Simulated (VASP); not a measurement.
# GaPPt5 (P4/mmm) in VASP: single point with r2SCAN

Aim: the single point of GaPPt5 with r2SCAN.

Program: VASP 6.6.1. These are calculated values, not measurements. Logs are shortened: lines on timing, memory, paths and dates and some standing lists are left out, and cuts for length are marked.

## (1) The cell of the first run

Symmetry: P4/mmm, No. 123, tetragonal system. Conventional cell: a = 3.994 Å, b = 3.994 Å, c = 7.020 Å, α = 90.00°, β = 90.00°, γ = 90.00°. Ga (site symmetry 4/mmm) has 12 Pt at 2.82 to 2.85 Å within 3.7 Å. P (site symmetry 4/mmm) has 8 Pt at 2.48 Å within 3.3 Å. Within 3.3 Å of Pt (site symmetry 2mm) lie 2 P at 2.48 Å and 7 Pt at 2.82 to 2.95 Å and 2 Ga at 2.85 Å. Pt (site symmetry 4/mmm) has 4 Ga at 2.82 Å and 8 Pt at 2.85 Å and 2 P at 3.51 Å within 3.7 Å.

## (2) Single point, r2SCAN

The input, POSCAR:

```
GaPPt5
1.0
    3.9944657815      0.0000000000      0.0000000000
    0.0000000000      3.9944657815      0.0000000000
    0.0000000000      0.0000000000      7.0196243980
Ga P Pt
1 1 5
Direct
    0.5000000000      0.5000000000      0.0000000000
    0.0000000000      0.0000000000      0.5000000000
    0.0000000000      0.5000000000      0.2899180000
    0.0000000000      0.5000000000      0.7100820000
    0.5000000000      0.0000000000      0.2899180000
    0.5000000000      0.0000000000      0.7100820000
    0.0000000000      0.0000000000      0.0000000000
```

The input, INCAR.step1:

```
ALGO     = Normal         # electronic algorithm
EDIFF    = 1E-5           # SCF threshold, eV
ENCUT    = 550            # plane-wave cutoff, eV
GGA      = PE             # functional
GGA_COMPAT= F            
ISMEAR   = 1              # smearing method
LASPH    = T              # aspherical terms in the spheres
LCHARG   = F              # write CHGCAR
LREAL    = F              # projectors in reciprocal space
LWAVE    = T              # write WAVECAR
NBANDS   = 43             # bands
NELM     = 120            # most SCF steps
PREC     = Accurate       # precision mode
SIGMA    = 0.1            # smearing width, eV
```

The input, INCAR.step2:

```
ALGO     = Normal         # electronic algorithm
EDIFF    = 1E-6           # SCF threshold, eV
ENCUT    = 550            # plane-wave cutoff, eV
GGA_COMPAT= F            
ISIF     = 2              # what is computed and relaxed
ISMEAR   = 1              # smearing method
ISTART   = 1            
LASPH    = T              # aspherical terms in the spheres
LCHARG   = F              # write CHGCAR
LMIXTAU  = T            
LREAL    = F              # projectors in reciprocal space
LWAVE    = F              # write WAVECAR
METAGGA  = R2SCAN         # meta-GGA
NBANDS   = 43             # bands
NELM     = 120            # most SCF steps
PREC     = Accurate       # precision mode
SIGMA    = 0.1            # smearing width, eV
```

The input, KPOINTS:

```
k-points
0
Gamma
  7 7 4
```

Potentials or basis: VASP PAW PBE potentials, release 64 (Ga_d, P, Pt).

The run is started by

```sh
$ cat potpaw_PBE.64/Ga_d/POTCAR potpaw_PBE.64/P/POTCAR potpaw_PBE.64/Pt/POTCAR > POTCAR
$ cp INCAR.step1 INCAR
$ mpirun -np 1 vasp_std > vasp.out
$ cp INCAR.step2 INCAR
$ mpirun -np 1 vasp_std > vasp.out
```

OUTCAR:

```text
EDIFF = 1E-6
   ENCUT = 550
   ISIF = 2
   ISMEAR = 1
   ISTART = 1
   LASPH = T
   LREAL = F
   METAGGA = R2SCAN
   NELM = 120
   PREC = Accurate

 ion  position               nearest neighbor table
   1  0.500  0.500  0.000-   7 2.82   7 2.82   7 2.82   7 2.82   3 2.85   5 2.85   6 2.85   4 2.85
                             3 2.85   4 2.85   5 2.85   6 2.85
   2  0.000  0.000  0.500-   3 2.48   4 2.48   5 2.48   6 2.48   3 2.48   4 2.48   5 2.48   6 2.48

   3  0.000  0.500  0.290-   2 2.48   2 2.48   5 2.82   5 2.82   5 2.82   5 2.82   7 2.85   1 2.85
                             1 2.85   7 2.85   4 2.95
   4  0.000  0.500  0.710-   2 2.48   2 2.48   6 2.82   6 2.82   6 2.82   6 2.82   7 2.85   1 2.85
                             1 2.85   7 2.85   3 2.95
   5  0.500  0.000  0.290-   2 2.48   2 2.48   3 2.82   3 2.82   3 2.82   3 2.82   7 2.85   1 2.85
                             7 2.85   1 2.85   6 2.95
   6  0.500  0.000  0.710-   2 2.48   2 2.48   4 2.82   4 2.82   4 2.82   4 2.82   7 2.85   1 2.85
                             7 2.85   1 2.85   5 2.95
   7  0.000  0.000  0.000-   1 2.82   1 2.82   1 2.82   1 2.82   6 2.85   3 2.85   3 2.85   4 2.85
                             4 2.85   5 2.85   6 2.85   5 2.85

  LATTYP: Found a simple tetragonal cell.
 ALAT       =     3.9944657815
 C/A-ratio  =     1.7573374719

  Lattice vectors:

 A1 = (   3.9944657815,   0.0000000000,   0.0000000000)
 A2 = (   0.0000000000,   3.9944657815,   0.0000000000)
 A3 = (   0.0000000000,   0.0000000000,   7.0196243980)

Analysis of symmetry for initial positions (statically):
=====================================================================
 Subroutine PRICEL returns:
 Original cell was already a primitive cell.

 Routine SETGRP: Setting up the symmetry group for a
 simple tetragonal supercell.

 Subroutine GETGRP returns: Found 16 space group operations
 (whereof 16 operations were pure point group operations)
 out of a pool of 16 trial point group operations.

The static configuration has the point symmetry D_4h.

Analysis of symmetry for dynamics (positions and initial velocities):
=====================================================================
 Subroutine PRICEL returns:
 Original cell was already a primitive cell.

 Routine SETGRP: Setting up the symmetry group for a
 simple tetragonal supercell.

 Subroutine GETGRP returns: Found 16 space group operations
 (whereof 16 operations were pure point group operations)
 out of a pool of 16 trial point group operations.

The dynamic configuration has the point symmetry D_4h.

 Subroutine INISYM returns: Found 16 space group operations
 (whereof 16 operations are pure point group operations),
 and found     1 'primitive' translations

----------------------------------------------------------------------------------------

                                     Primitive cell

  volume of cell :     112.0034

  direct lattice vectors                    reciprocal lattice vectors
     3.994465782  0.000000000  0.000000000     0.250346368  0.000000000  0.000000000
     0.000000000  3.994465782  0.000000000     0.000000000  0.250346368  0.000000000
     0.000000000  0.000000000  7.019624398     0.000000000  0.000000000  0.142457765

  length of vectors
     3.994465782  3.994465782  7.019624398     0.250346368  0.250346368  0.142457765

  position of ions in fractional coordinates (direct lattice)
     0.500000000  0.500000000  0.000000000
     0.000000000  0.000000000  0.500000000
     0.000000000  0.500000000  0.289918000
     0.000000000  0.500000000  0.710082000
     0.500000000  0.000000000  0.289918000
     0.500000000  0.000000000  0.710082000
     0.000000000  0.000000000  0.000000000

  ion indices of the primitive-cell ions
   primitive index   ion index
                 1           1
                 2           2
                 3           3
                 4           4
                 5           5
                 6           6
                 7           7

----------------------------------------------------------------------------------------

 KPOINTS: k-points

Automatic generation of k-mesh.
 Grid dimensions read from file:
 generate k-points for:    7    7    4

 Generating k-lattice:

  Cartesian coordinates                     Fractional coordinates (reciprocal lattice)
     0.035763767  0.000000000  0.000000000     0.142857143  0.000000000  0.000000000
     0.000000000  0.035763767  0.000000000     0.000000000  0.142857143  0.000000000
     0.000000000  0.000000000  0.035614441     0.000000000  0.000000000  0.250000000

  Length of vectors
     0.035763767  0.035763767  0.035614441

  Shift w.r.t. Gamma in fractional coordinates (k-lattice)
     0.000000000  0.000000000  0.000000000

 Subroutine IBZKPT returns following result:
 ===========================================

 Found     30 irreducible k-points:

 Following reciprocal coordinates:
            Coordinates               Weight
  0.000000  0.000000  0.000000      1.000000
  0.142857  0.000000  0.000000      4.000000
  0.285714  0.000000  0.000000      4.000000
  0.428571  0.000000  0.000000      4.000000
  0.142857  0.142857  0.000000      4.000000
  0.285714  0.142857  0.000000      8.000000
[... 16 lines left out ...]
  0.285714  0.000000  0.500000      4.000000
  0.428571  0.000000  0.500000      4.000000
 [... further k-points ...]
   k-points           NKPTS =     30   k-points in BZ     NKDIM =     30   number of bands    NBANDS=     43
   number of dos      NEDOS =    301   number of ions     NIONS =      7
   total plane-waves  NPLWV =  55296
   dimension x,y,z NGX =    32 NGY =   32 NGZ =   54
   dimension x,y,z NGXF=    64 NGYF=   64 NGZF=  108
   ions per type =               1   1   5
   NGX,Y,Z   is equivalent  to a cutoff of  13.32, 13.32, 12.79 a.u.
   NGXF,Y,Z  is equivalent  to a cutoff of  26.64, 26.64, 25.58 a.u.
 SYSTEM =  unknown system
   PREC   = accura    normal or accurate (medium, high low for compatibility)
   ISTART =      1    job   : 0-new  1-cont  2-samecut
   ICHARG =      0    charge: 1-file 2-atom 10-const
   ISPIN  =      1    spin polarized calculation?
   LNONCOLLINEAR =      F non collinear calculations
   LSORBIT =      F    spin-orbit coupling
   LASPH  =      T    aspherical Exc in radial PAW
   ENCUT  =  550.0 eV  40.42 Ry    6.36 a.u.   7.64  7.64 13.42*2*pi/ulx,y,z
   NELM   =    120;   NELMIN=  2; NELMDL=  0     # of ELM steps
   EDIFF  = 0.1E-05   stopping-criterion for ELM
   LREAL  =      F    real-space projection
   EDIFFG = 0.1E-04   stopping-criterion for IOM
   NSW    =      0    number of steps for IOM
   IBRION =     -1    ionic relax: 0-MD 1-quasi-New 2-CG
   NFREE  =      0    steps in history (QN), initial steepest desc. (CG)
   ISIF   =      2    stress and relaxation
   ISYM   =      2    0-nonsym 1-usesym 2-fastsym
   POTIM  = 0.5000    time-step for ionic-motion
   TEBEG  =    0.0;   TEEND  =   0.0 temperature during run
   PSTRESS=    0.0 pullay stress
   NELECT =      68.0000    total number of electrons
   NUPDOWN=      -1.0000    fix difference up-down
   EMIN   =  10.00;   EMAX   =-10.00  energy-range for DOS
   EFERMI =   0.00;   METHOD = LEGACY
   ISMEAR =     1;   SIGMA  =   0.10  broadening in eV -4-tet -1-fermi 0-gaus
   EFERMI_NEDOS =   21; number of points for ismear=-14 and -15
   IALGO  =     38    algorithm
   IMIX   =      4    mixing-type and parameters
     AMIX     =   0.40;   BMIX     =  1.00
     AMIX_MAG =   1.60;   BMIX_MAG =  1.00
  volume/ion in A,a.u.               =      16.00       107.98
  Fermi-wavevector in a.u.,A,eV,Ry     =   1.386226  2.619587 26.145262  1.921623
  Thomas-Fermi vector in A             =   2.510562
   LORBIT       =      0    0 simple, 1 ext, 2 COOP (PROOUT), +10 PAW based schemes
   METAGGA = R2SCAN    functional components
   LHFCALC =     F    Hartree Fock is set to
   AEXX    =    0.0000 exact exchange contribution
   IVDW    =     0    specifies the selected vdW correction
   LEPSILON=     F    determine dielectric tensor
   LRPA    =     F    only Hartree local field effects (RPA)
 non-spin polarized calculation
 Methfessel and Paxton  Order N= 1 SIGMA  =   0.10
  energy-cutoff  :      550.00
  volume of cell :      112.00
 maximum number of plane-waves:      3323
 NGX is ok and might be reduce to    32
   NGX = 15   NGY = 15   NGZ = 27

 number of electron      68.0000005 magnetization

 Free energy of the ion-electron system (eV)
  ---------------------------------------------------
  ext. energy  EPLUGINS =         0.00000000
  ---------------------------------------------------
  free energy    TOTEN  =      -281.14595108 eV

  energy without entropy =     -281.14532023  energy(sigma->0) =     -281.14574080

 E-fermi :   9.6443     XC(G=0): -13.6075

 val. band max:        9.6104535159   @ k =   0.0000   0.0000   0.5000
 cond. band min:       9.6467229100   @ k =   0.0000   0.0000   0.5000
 fundamental gap:      0.0362693941
 Fermi energy:         9.6442630655

 k-point     1 :       0.0000    0.0000    0.0000
  band No.  band energies     occupation
      1      -6.1716      2.00000
      2      -6.1700      2.00000
      3      -6.1585      2.00000
      4      -6.1579      2.00000
      5      -6.1579      2.00000
      6      -4.4175      2.00000
[... 35 lines left out ...]
     42      14.9583      0.00000
     43      14.9583      0.00000

 k-point     2 :       0.1429    0.0000    0.0000
  band No.  band energies     occupation
      1      -6.1670      2.00000
      2      -6.1667      2.00000
      3      -6.1590      2.00000
      4      -6.1574      2.00000
      5      -6.1544      2.00000
      6      -4.2976      2.00000
[... 35 lines left out ...]
     42      15.1288      0.00000
     43      15.6350      0.00000

 k-point     3 :       0.2857    0.0000    0.0000
  band No.  band energies     occupation
      1      -6.1615      2.00000
      2      -6.1605      2.00000
      3      -6.1585      2.00000
      4      -6.1564      2.00000
      5      -6.1424      2.00000
      6      -4.0100      2.00000
[... 919 lines left out ...]
      6      -3.9492      2.00000
[... 35 lines left out ...]
     42      16.0622      0.00000
     43      16.3067      0.00000

 k-point    24 :       0.4286    0.0000    0.5000
  band No.  band energies     occupation
      1      -6.1646      2.00000
      2      -6.1557      2.00000
      3      -6.1552      2.00000
      4      -6.1534      2.00000
      5      -6.1309      2.00000
      6      -3.7246      2.00000
[... 35 lines left out ...]
     42      16.4006      0.00000
     43      16.8819      0.00000

 [... further k-points ...]
[... 5 lines left out ...]
  --------------------------------------------------------------------------------------
  -------------------------------------------------------------------------------------
  Total       -8.3680758     -8.3680758     -8.0710222      0.0000000      0.0000000     -0.0000000
  in kB     -119.7029633   -119.7029633   -115.4536957      0.0000000      0.0000000     -0.0000000
  external PRESSURE =    -118.2865408 kB  Pullay stress =       0.0000000 kB

 VOLUME and BASIS-vectors are now :
 -----------------------------------------------------------------------------
  energy-cutoff  :      550.00
  volume of cell :      112.00
      direct lattice vectors                 reciprocal lattice vectors
     3.994465782  0.000000000  0.000000000     0.250346368  0.000000000  0.000000000
     0.000000000  3.994465782  0.000000000     0.000000000  0.250346368  0.000000000
     0.000000000  0.000000000  7.019624398     0.000000000  0.000000000  0.142457765

 POSITION                                       TOTAL-FORCE (eV/Angst)
 -----------------------------------------------------------------------------------
      1.99723      1.99723      0.00000         0.000000      0.000000      0.000000
      0.00000      0.00000      3.50981         0.000000      0.000000      0.000000
      0.00000      1.99723      2.03512        -0.000000      0.000000      0.045278
      0.00000      1.99723      4.98451         0.000000      0.000000     -0.045278
      1.99723      0.00000      2.03512         0.000000     -0.000000      0.045278
      1.99723      0.00000      4.98451         0.000000     -0.000000     -0.045278
      0.00000      0.00000      0.00000         0.000000      0.000000      0.000000
 -----------------------------------------------------------------------------------
    total drift:                                0.000000     -0.000000     -0.000000

  FREE ENERGIE OF THE ION-ELECTRON SYSTEM (eV)
  ---------------------------------------------------
  free  energy   TOTEN  =      -281.1459510841 eV

  energy  without entropy=     -281.1453202298  energy(sigma->0) =     -281.14574080
```

Wall time 5.1 min (1 thread of Intel Xeon Platinum 8375C at 2.90GHz (Ice Lake), shared host); peak memory 0.33 GiB.

Results:

| Quantity | Value |
| --- | --- |
| Free energy | -281.1460 eV |
| Pressure | -11.8 GPa |
| Largest force | 0.045 eV/Å |
| Band gap on the k mesh | zero (bands 34 and 35 overlap by 0.82 eV) |

Forces on the atoms (eV/Å):
```
Ga   0.000  0.000  0.000
P    0.000  0.000  0.000
Pt   0.000  0.000  0.045
Pt   0.000  0.000 -0.045
Pt   0.000  0.000  0.045
Pt   0.000  0.000 -0.045
Pt   0.000  0.000  0.000
```

Caveat: the cell stands under tension; the PAW data sets were made with another functional, which shifts forces and pressure a little; spin-orbit coupling is left out, which moves the levels of the heavy elements.

The gap in the log of VASP goes by the Fermi energy; the results here count the filled bands.